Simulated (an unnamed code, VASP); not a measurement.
## MoSe2: VASP beside the unnamed code

Wanted: the spread between two codes on one cell, functional and k mesh. The cell is taken from a series of runs on this material, whose earlier steps may have relaxed, scaled, displaced or heated it; both programs get it as it stands.

Method: plane waves, with VASP 6.6.1 beside it; LDA, in the unnamed code.

### Step 1. Set-up

Symmetry: P6_3/mmc, No. 194, hexagonal system. The conventional cell has a = 3.177 Å, b = 3.177 Å, c = 11.985 Å, α = 90.00°, β = 90.00°, γ = 120.00°. Nearest to Se lie 3 Mo at 2.48 Å. Nearest to Mo lie 6 Se at 2.48 Å. Farther neighbours and most contacts between anions are not listed.

### Step 2. VASP: zone-centre phonons, LDA

Second derivatives magnify differences that forces hide, and they need a tight electronic threshold.

Lines of VASP's logs that name or quote its potential files are left out.

File INCAR:

```
SYSTEM = MoSe2
PREC = Accurate
ENCUT = 500
EDIFF = 1E-08
NELM = 120
ISMEAR = 0
SIGMA = 0.01
LREAL = .FALSE.
ALGO = Normal
GGA = CA
NBANDS = 32
LASPH = .TRUE.
LORBIT = 11
LWAVE = .FALSE.
LCHARG = .FALSE.
ISIF = 2
IBRION = 8
LEPSILON = .TRUE.
GGA_COMPAT = .FALSE.
EFERMI = MIDGAP
KPAR = 2
```

File POSCAR:

```
MoSe2
1.0
    3.1772885923      0.0000000000      0.0000000000
   -1.5886442962      2.7516126361      0.0000000000
    0.0000000000      0.0000000000     11.9852572940
Se Mo
4 2
Direct
    0.3333333333      0.6666666667      0.6109919356
    0.6666666667      0.3333333333      0.1109919356
    0.3333333333      0.6666666667      0.8890080644
    0.6666666667      0.3333333333      0.3890080644
    0.3333333333      0.6666666667      0.2500000000
    0.6666666667      0.3333333333      0.7500000000
```

File KPOINTS:

```
Automatic mesh
0
Gamma
12 12 3
0 0 0
```

The projector-augmented-wave data sets are Se and Mo_sv (LDA family, release 64).

The run is started by

```sh
$ mpirun -np 2 vasp_std
```

Numbers of over 12 decimals in the logs are rounded to 6 here.

Output:

```text
[banner, memory and clock lines left out]
running    2 mpi-ranks, on    1 nodes
 distrk:  each k-point on    1 cores,    2 groups
 distr:  one band on    1 cores,    1 groups

 POSCAR found type information on POSCAR SeMo
 POSCAR found :  2 types and       6 ions
 LDA part: xc-table for (Slater(with rela. corr.)+CA(PZ))
 , standard interpolation
 POSCAR, INCAR and KPOINTS ok, starting setup
 FFT: planning ... GRIDC
 FFT: planning ... GRID_SOFT
 FFT: planning ... GRID
 WAVECAR not read
 entering main loop
       N       E                     dE             d eps       ncg     rms          rms(c)
DAV:   1     0.461237565437E+03    0.46124E+03   -0.28424E+04  2680   0.150E+03
DAV:   2    -0.195107893184E+02   -0.48075E+03   -0.46947E+03  2896   0.402E+02
DAV:   3    -0.463338175529E+02   -0.26823E+02   -0.26491E+02  3064   0.806E+01
DAV:   4    -0.468424911104E+02   -0.50867E+00   -0.50703E+00  2848   0.107E+01
DAV:   5    -0.468507613381E+02   -0.82702E-02   -0.82672E-02  3032   0.124E+00    0.300E+01
DAV:   6    -0.455513235146E+02    0.12994E+01   -0.10009E+01  2888   0.189E+01    0.828E+00
DAV:   7    -0.453356419226E+02    0.21568E+00   -0.63488E+00  2696   0.129E+01    0.760E+00
DAV:   8    -0.450099147556E+02    0.32573E+00   -0.12723E+00  2928   0.645E+00    0.183E+00
DAV:   9    -0.450140588357E+02   -0.41441E-02   -0.10317E-01  3000   0.150E+00    0.923E-01
DAV:  10    -0.450092269664E+02    0.48319E-02   -0.23899E-02  3032   0.971E-01    0.953E-02
DAV:  11    -0.450092936730E+02   -0.66707E-04   -0.88519E-04  2920   0.160E-01    0.390E-02
DAV:  12    -0.450092877452E+02    0.59278E-05   -0.44090E-05  3016   0.352E-02    0.233E-02
DAV:  13    -0.450092869504E+02    0.79489E-06   -0.21380E-05  3024   0.247E-02    0.120E-02
DAV:  14    -0.450092866150E+02    0.33540E-06   -0.29480E-06  3016   0.106E-02    0.126E-03
DAV:  15    -0.450092866313E+02   -0.16381E-07   -0.11260E-07  2856   0.155E-03    0.146E-03
DAV:  16    -0.450092866200E+02    0.11320E-07   -0.56897E-08  2600   0.142E-03    0.188E-04
DAV:  17    -0.450092866203E+02   -0.25193E-09   -0.22814E-09  1752   0.314E-04
   1 F= -.45009287E+02 E0= -.45009287E+02  d E =-.478161-143
 Linear response reoptimize wavefunctions to high precision
DAV:   1    -0.450092866204E+02   -0.75488E-10   -0.15034E-10  1728   0.776E-05
 Linear response G [H, r] |phi>, progress :
  Direction:   1
       N       E                     dE             d eps       ncg     rms
RMM:   1    -0.284932353959E+03   -0.28493E+03   -0.16408E+02  4353   0.294E+02
RMM:   2    -0.258350875195E+03    0.26581E+02   -0.13351E+02  3757   0.495E+01
RMM:   3    -0.260026650703E+03   -0.16758E+01   -0.11834E+01  4433   0.121E+01
RMM:   4    -0.260165100106E+03   -0.13845E+00   -0.12215E+00  4644   0.302E+00
RMM:   5    -0.260176590460E+03   -0.11490E-01   -0.99437E-02  4804   0.915E-01
RMM:   6    -0.260178146748E+03   -0.15563E-02   -0.12321E-02  4891   0.308E-01
RMM:   7    -0.260178277796E+03   -0.13105E-03   -0.54872E-03  5023   0.644E-02
RMM:   8    -0.260178264149E+03    0.13646E-04    0.86562E-04  4973   0.208E-02
RMM:   9    -0.260178266702E+03   -0.25523E-05   -0.66858E-04  5135   0.863E-03
RMM:  10    -0.260178263518E+03    0.31838E-05   -0.14642E-04  5077   0.480E-03
RMM:  11    -0.260178262874E+03    0.64348E-06   -0.46405E-05  5112   0.345E-03
RMM:  12    -0.260178264456E+03   -0.15816E-05   -0.97664E-05  4983   0.301E-03
RMM:  13    -0.260178269466E+03   -0.50099E-05   -0.19880E-04  4724   0.282E-03
RMM:  14    -0.260178262280E+03    0.71859E-05    0.35494E-05  4449   0.276E-03
RMM:  15    -0.260178264282E+03   -0.20021E-05   -0.15416E-04  4381   0.273E-03
 Linear response G [H, r] |phi>, progress :
  Direction:   2
       N       E                     dE             d eps       ncg     rms
RMM:   1    -0.294879150899E+03   -0.29488E+03   -0.31793E+02  4414   0.296E+02
RMM:   2    -0.273373174648E+03    0.21506E+02   -0.13499E+02  3859   0.489E+01
RMM:   3    -0.275314187526E+03   -0.19410E+01   -0.12742E+01  4410   0.120E+01
RMM:   4    -0.275464505690E+03   -0.15032E+00   -0.13018E+00  4671   0.299E+00
RMM:   5    -0.275475240529E+03   -0.10735E-01   -0.10690E-01  4835   0.903E-01
RMM:   6    -0.275477373415E+03   -0.21329E-02   -0.17114E-02  4962   0.304E-01
RMM:   7    -0.275476908841E+03    0.46457E-03   -0.26100E-03  5029   0.619E-02
RMM:   8    -0.275476916076E+03   -0.72355E-05   -0.27336E-04  5025   0.198E-02
RMM:   9    -0.275476900001E+03    0.16075E-04    0.21453E-04  5121   0.863E-03
RMM:  10    -0.275476892037E+03    0.79639E-05    0.16412E-04  5105   0.487E-03
RMM:  11    -0.275476889516E+03    0.25205E-05    0.26578E-04  5051   0.357E-03
RMM:  12    -0.275476886206E+03    0.33102E-05    0.15017E-04  4887   0.312E-03
RMM:  13    -0.275476883539E+03    0.26671E-05    0.21019E-04  4604   0.296E-03
RMM:  14    -0.275476882293E+03    0.12465E-05    0.21085E-04  4392   0.290E-03
RMM:  15    -0.275476891504E+03   -0.92112E-05    0.66582E-05  4288   0.288E-03
[...]
RMM:   3    -0.500602999031E+01    0.19290E+00   -0.17774E-01  8732   0.240E+00    0.216E+00
RMM:   4    -0.509470404798E+01   -0.88674E-01   -0.17830E-01  8999   0.222E+00    0.432E-01
RMM:   5    -0.511803064784E+01   -0.23327E-01    0.68265E-03  9379   0.558E-01    0.964E-02
RMM:   6    -0.512234166997E+01   -0.43110E-02   -0.13289E-02  9255   0.147E-01    0.337E-02
[...]
RMM:   4    -0.690055488564E-01   -0.18568E-03   -0.96518E-05 24597   0.410E-02    0.608E-03
RMM:   5    -0.689912529964E-01    0.14296E-04   -0.14461E-05 25672   0.933E-03    0.385E-03
RMM:   6    -0.689765788077E-01    0.14674E-04   -0.17799E-06 24797   0.445E-03    0.496E-04
RMM:   7    -0.689783069258E-01   -0.17281E-05   -0.62236E-07 25566   0.106E-03    0.264E-04
RMM:   8    -0.689790078215E-01   -0.70090E-06    0.35236E-10 26208   0.313E-04    0.166E-04
RMM:   9    -0.689797560830E-01   -0.74826E-06   -0.23554E-08 25437   0.175E-04    0.467E-05
RMM:  10    -0.689798619007E-01   -0.10582E-06    0.56154E-08 27679   0.715E-05    0.183E-05
RMM:  11    -0.689798853836E-01   -0.23483E-07    0.18312E-08 27487   0.448E-05    0.666E-06
RMM:  12    -0.689799001959E-01   -0.14812E-07   -0.96497E-09 26874   0.374E-05    0.242E-06
RMM:  13    -0.689799059539E-01   -0.57580E-08   -0.21746E-08 24891   0.341E-05    0.877E-07
 first order change of Fermi-energy   0.69651E-05
 force on displaced ion       1 direction 1 :  -9.608  -0.000  -0.000
 Born effective charge ion    1 direction 1 :   0.993  -0.000  -0.000
 Linear response progress:
  Degree of freedom:   2/  4
       N       E                     dE             d eps       ncg     rms          rms(c)
RMM:   1    -0.138044750027E+00   -0.13804E+00   -0.15998E-02  8080   0.132E+00
RMM:   2    -0.124437852282E+00    0.13607E-01   -0.82838E-03  5019   0.361E-01    0.293E-01
RMM:   3    -0.124416500568E+00    0.21352E-04   -0.13636E-03  5370   0.116E-01    0.219E-01
RMM:   4    -0.124499990222E+00   -0.83490E-04   -0.41937E-04  5062   0.758E-02    0.374E-02
RMM:   5    -0.124488943559E+00    0.11047E-04   -0.14050E-04  4849   0.523E-02    0.123E-02
RMM:   6    -0.124486982637E+00    0.19609E-05   -0.22973E-05  5596   0.136E-02    0.557E-03
RMM:   7    -0.124481901621E+00    0.50810E-05   -0.27798E-06  5245   0.692E-03    0.236E-03
RMM:   8    -0.124482343285E+00   -0.44166E-06   -0.17226E-06  5435   0.250E-03    0.981E-04
RMM:   9    -0.124483301603E+00   -0.95832E-06   -0.83830E-07  5603   0.129E-03    0.356E-04
RMM:  10    -0.124483303029E+00   -0.14261E-08   -0.64946E-08  5483   0.499E-04    0.135E-04
 first order change of Fermi-energy   0.53063E+00
 force on displaced ion       1 direction 3 :   0.000  -0.000 -17.672
 Born effective charge ion    1 direction 3 :   0.000   0.000   0.797
 Linear response progress:
  Degree of freedom:   3/  4
       N       E                     dE             d eps       ncg     rms          rms(c)
RMM:   1    -0.847993651744E+00   -0.84799E+00    0.54779E-02 10282   0.221E+01
RMM:   2    -0.668588808531E+00    0.17940E+00   -0.29153E-01 13320   0.318E+00    0.161E-01
RMM:   3    -0.673892458121E+00   -0.53036E-02   -0.22971E-02 17740   0.765E-01    0.874E-02
RMM:   4    -0.673272738640E+00    0.61972E-03   -0.84106E-04 20539   0.145E-01    0.415E-02
RMM:   5    -0.673066780243E+00    0.20596E-03   -0.12005E-04 20243   0.413E-02    0.561E-03
RMM:   6    -0.673125637820E+00   -0.58858E-04   -0.71576E-05 19721   0.158E-02    0.154E-03
RMM:   7    -0.673152274423E+00   -0.26637E-04   -0.50735E-05 20234   0.712E-03    0.830E-04
RMM:   8    -0.673162142342E+00   -0.98679E-05   -0.25099E-05 20160   0.344E-03    0.532E-04
RMM:   9    -0.673170643286E+00   -0.85009E-05   -0.14237E-05 19054   0.200E-03    0.753E-05
RMM:  10    -0.673170200956E+00    0.44233E-06   -0.64018E-06 21864   0.101E-03    0.538E-05
RMM:  11    -0.673170292124E+00   -0.91168E-07   -0.45108E-06 21882   0.555E-04    0.461E-05
RMM:  12    -0.673170650040E+00   -0.35792E-06   -0.24572E-06 20435   0.354E-04    0.302E-05
RMM:  13    -0.673171432316E+00   -0.78228E-06   -0.17604E-06 19275   0.262E-04    0.512E-06
RMM:  14    -0.673171284384E+00    0.14793E-06   -0.83654E-07 20492   0.154E-04    0.613E-06
RMM:  15    -0.673171348225E+00   -0.63840E-07   -0.65596E-07 21456   0.110E-04    0.404E-06
RMM:  16    -0.673171416320E+00   -0.68095E-07   -0.38209E-07 20732   0.881E-05    0.109E-06
RMM:  17    -0.673171427495E+00   -0.11175E-07   -0.27514E-07 22353   0.710E-05    0.114E-06
RMM:  18    -0.673171437360E+00   -0.98647E-08   -0.18160E-07 20714   0.629E-05    0.939E-07
RMM:  19    -0.673171455117E+00   -0.17757E-07   -0.13943E-07 20847   0.588E-05    0.265E-07
RMM:  20    -0.673171457606E+00   -0.24887E-08   -0.96159E-08 17483   0.553E-05    0.167E-07
 first order change of Fermi-energy  -0.93305E-04
 force on displaced ion       5 direction 1 : -19.811  -0.000   0.000
 Born effective charge ion    5 direction 1 :  -1.986   0.000   0.000
 Linear response progress:
  Degree of freedom:   4/  4
       N       E                     dE             d eps       ncg     rms          rms(c)
RMM:   1    -0.102635418758E+01   -0.10264E+01    0.47483E-01  3605   0.225E+01
RMM:   2    -0.845684314749E+00    0.18067E+00   -0.31010E-01  4536   0.297E+00    0.162E-01
RMM:   3    -0.851055582323E+00   -0.53713E-02   -0.24609E-02  5606   0.711E-01    0.832E-02
RMM:   4    -0.850358619744E+00    0.69696E-03   -0.80325E-04  6075   0.136E-01    0.403E-02
RMM:   5    -0.850126232341E+00    0.23239E-03   -0.13752E-04  6620   0.372E-02    0.197E-02
RMM:   6    -0.850048761749E+00    0.77471E-04   -0.24637E-05  6583   0.142E-02    0.275E-03
RMM:   7    -0.850070252662E+00   -0.21491E-04   -0.19285E-05  6493   0.518E-03    0.140E-03
RMM:   8    -0.850081937180E+00   -0.11685E-04   -0.79341E-06  6342   0.268E-03    0.582E-04
RMM:   9    -0.850081245047E+00    0.69213E-06   -0.39451E-06  6352   0.104E-03    0.202E-04
RMM:  10    -0.850080918498E+00    0.32655E-06   -0.11228E-06  6701   0.516E-04    0.761E-05
RMM:  11    -0.850081060960E+00   -0.14246E-06   -0.69646E-07  6853   0.286E-04    0.512E-05
RMM:  12    -0.850081369120E+00   -0.30816E-06   -0.28257E-07  6677   0.213E-04    0.180E-05
RMM:  13    -0.850081391169E+00   -0.22050E-07   -0.89984E-08  7383   0.136E-04    0.590E-06
RMM:  14    -0.850081380006E+00    0.11163E-07   -0.93633E-08  7256   0.100E-04    0.401E-06
RMM:  15    -0.850081391548E+00   -0.11541E-07   -0.16542E-08  6979   0.834E-05    0.310E-06
RMM:  16    -0.850081401988E+00   -0.10441E-07    0.20260E-08  7023   0.745E-05    0.251E-06
RMM:  17    -0.850081408192E+00   -0.62038E-08    0.20147E-08  6360   0.690E-05    0.242E-06
 first order change of Fermi-energy  -0.15618E-04
 force on displaced ion       5 direction 3 :  -0.000  -0.000 -30.058
 Born effective charge ion    5 direction 3 :  -0.000   0.000  -1.599
 Born effective charges drift removed
 Linear response finished
```

(Part 1 of 3 ends here.)

[Lines on the potential files, build, host, timing and source positions are cut from VASP's logs without a mark.]

[Logs are printed without paths, hosts, clocks, repeated set-up lines and the standing remarks that a program may print on its own settings, such as how far it seeks lower states.]

[Hosts, paths, dates, database ids (printed as entryN), source tags and the programs' standing remarks are cut or masked in the printed files.]

[VASP runs that did not converge can be left out without a line of their own.]
